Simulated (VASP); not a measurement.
Given:

```yaml
crystal:
  lattice:
    - [0.00000, 3.23223, 3.23223]
    - [3.23223, 0.00000, 3.23223]
    - [3.23223, 3.23223, 0.00000]
  atoms:
    - { symbol: Mg, position: [0.00000, 0.00000, 0.00000] }
    - { symbol: Te, position: [0.25000, 0.25000, 0.25000] }
```

Method: optB86b-vdW, VASP's PBE PAW potentials (set 64) (plane waves; VASP). Settings: 520 eV cut-off, Gaussian smearing of 0.050 eV, potentials Mg Te.

Unless said otherwise, spin-orbit coupling is left out, though it shifts the bands of the heavy elements here.

Give the energies of bands 2 to 7 at the high-symmetry points, in eV from the valence-band maximum.

```json
[
 {"band": "2", "Γ": "0.00", "X": "-3.03", "U": "-2.78", "L": "-3.21", "W": "-2.67"},
 {"band": "3", "Γ": "0.00", "X": "-1.18", "U": "-1.94", "L": "-0.42", "W": "-1.87"},
 {"band": "4", "Γ": "0.00", "X": "-1.18", "U": "-0.95", "L": "-0.42", "W": "-1.45"},
 {"band": "5", "Γ": "2.41", "X": "2.82", "U": "3.44", "L": "3.22", "W": "4.55"},
 {"band": "6", "Γ": "5.46", "X": "3.55", "U": "5.21", "L": "5.51", "W": "5.64"},
 {"band": "7", "Γ": "5.46", "X": "9.62", "U": "7.89", "L": "5.51", "W": "6.17"}
]
```

The gap is direct, 2.41 eV, from the valence maximum at Γ to the conduction minimum at Γ.

Measured: gap 3.67 eV at 2 K (computed value off by -1.26 eV), as given by arXiv:1206.3780.

The compound is MgTe in the zinc blende structure, whereas wurtzite is the usual form. It was relaxed first.
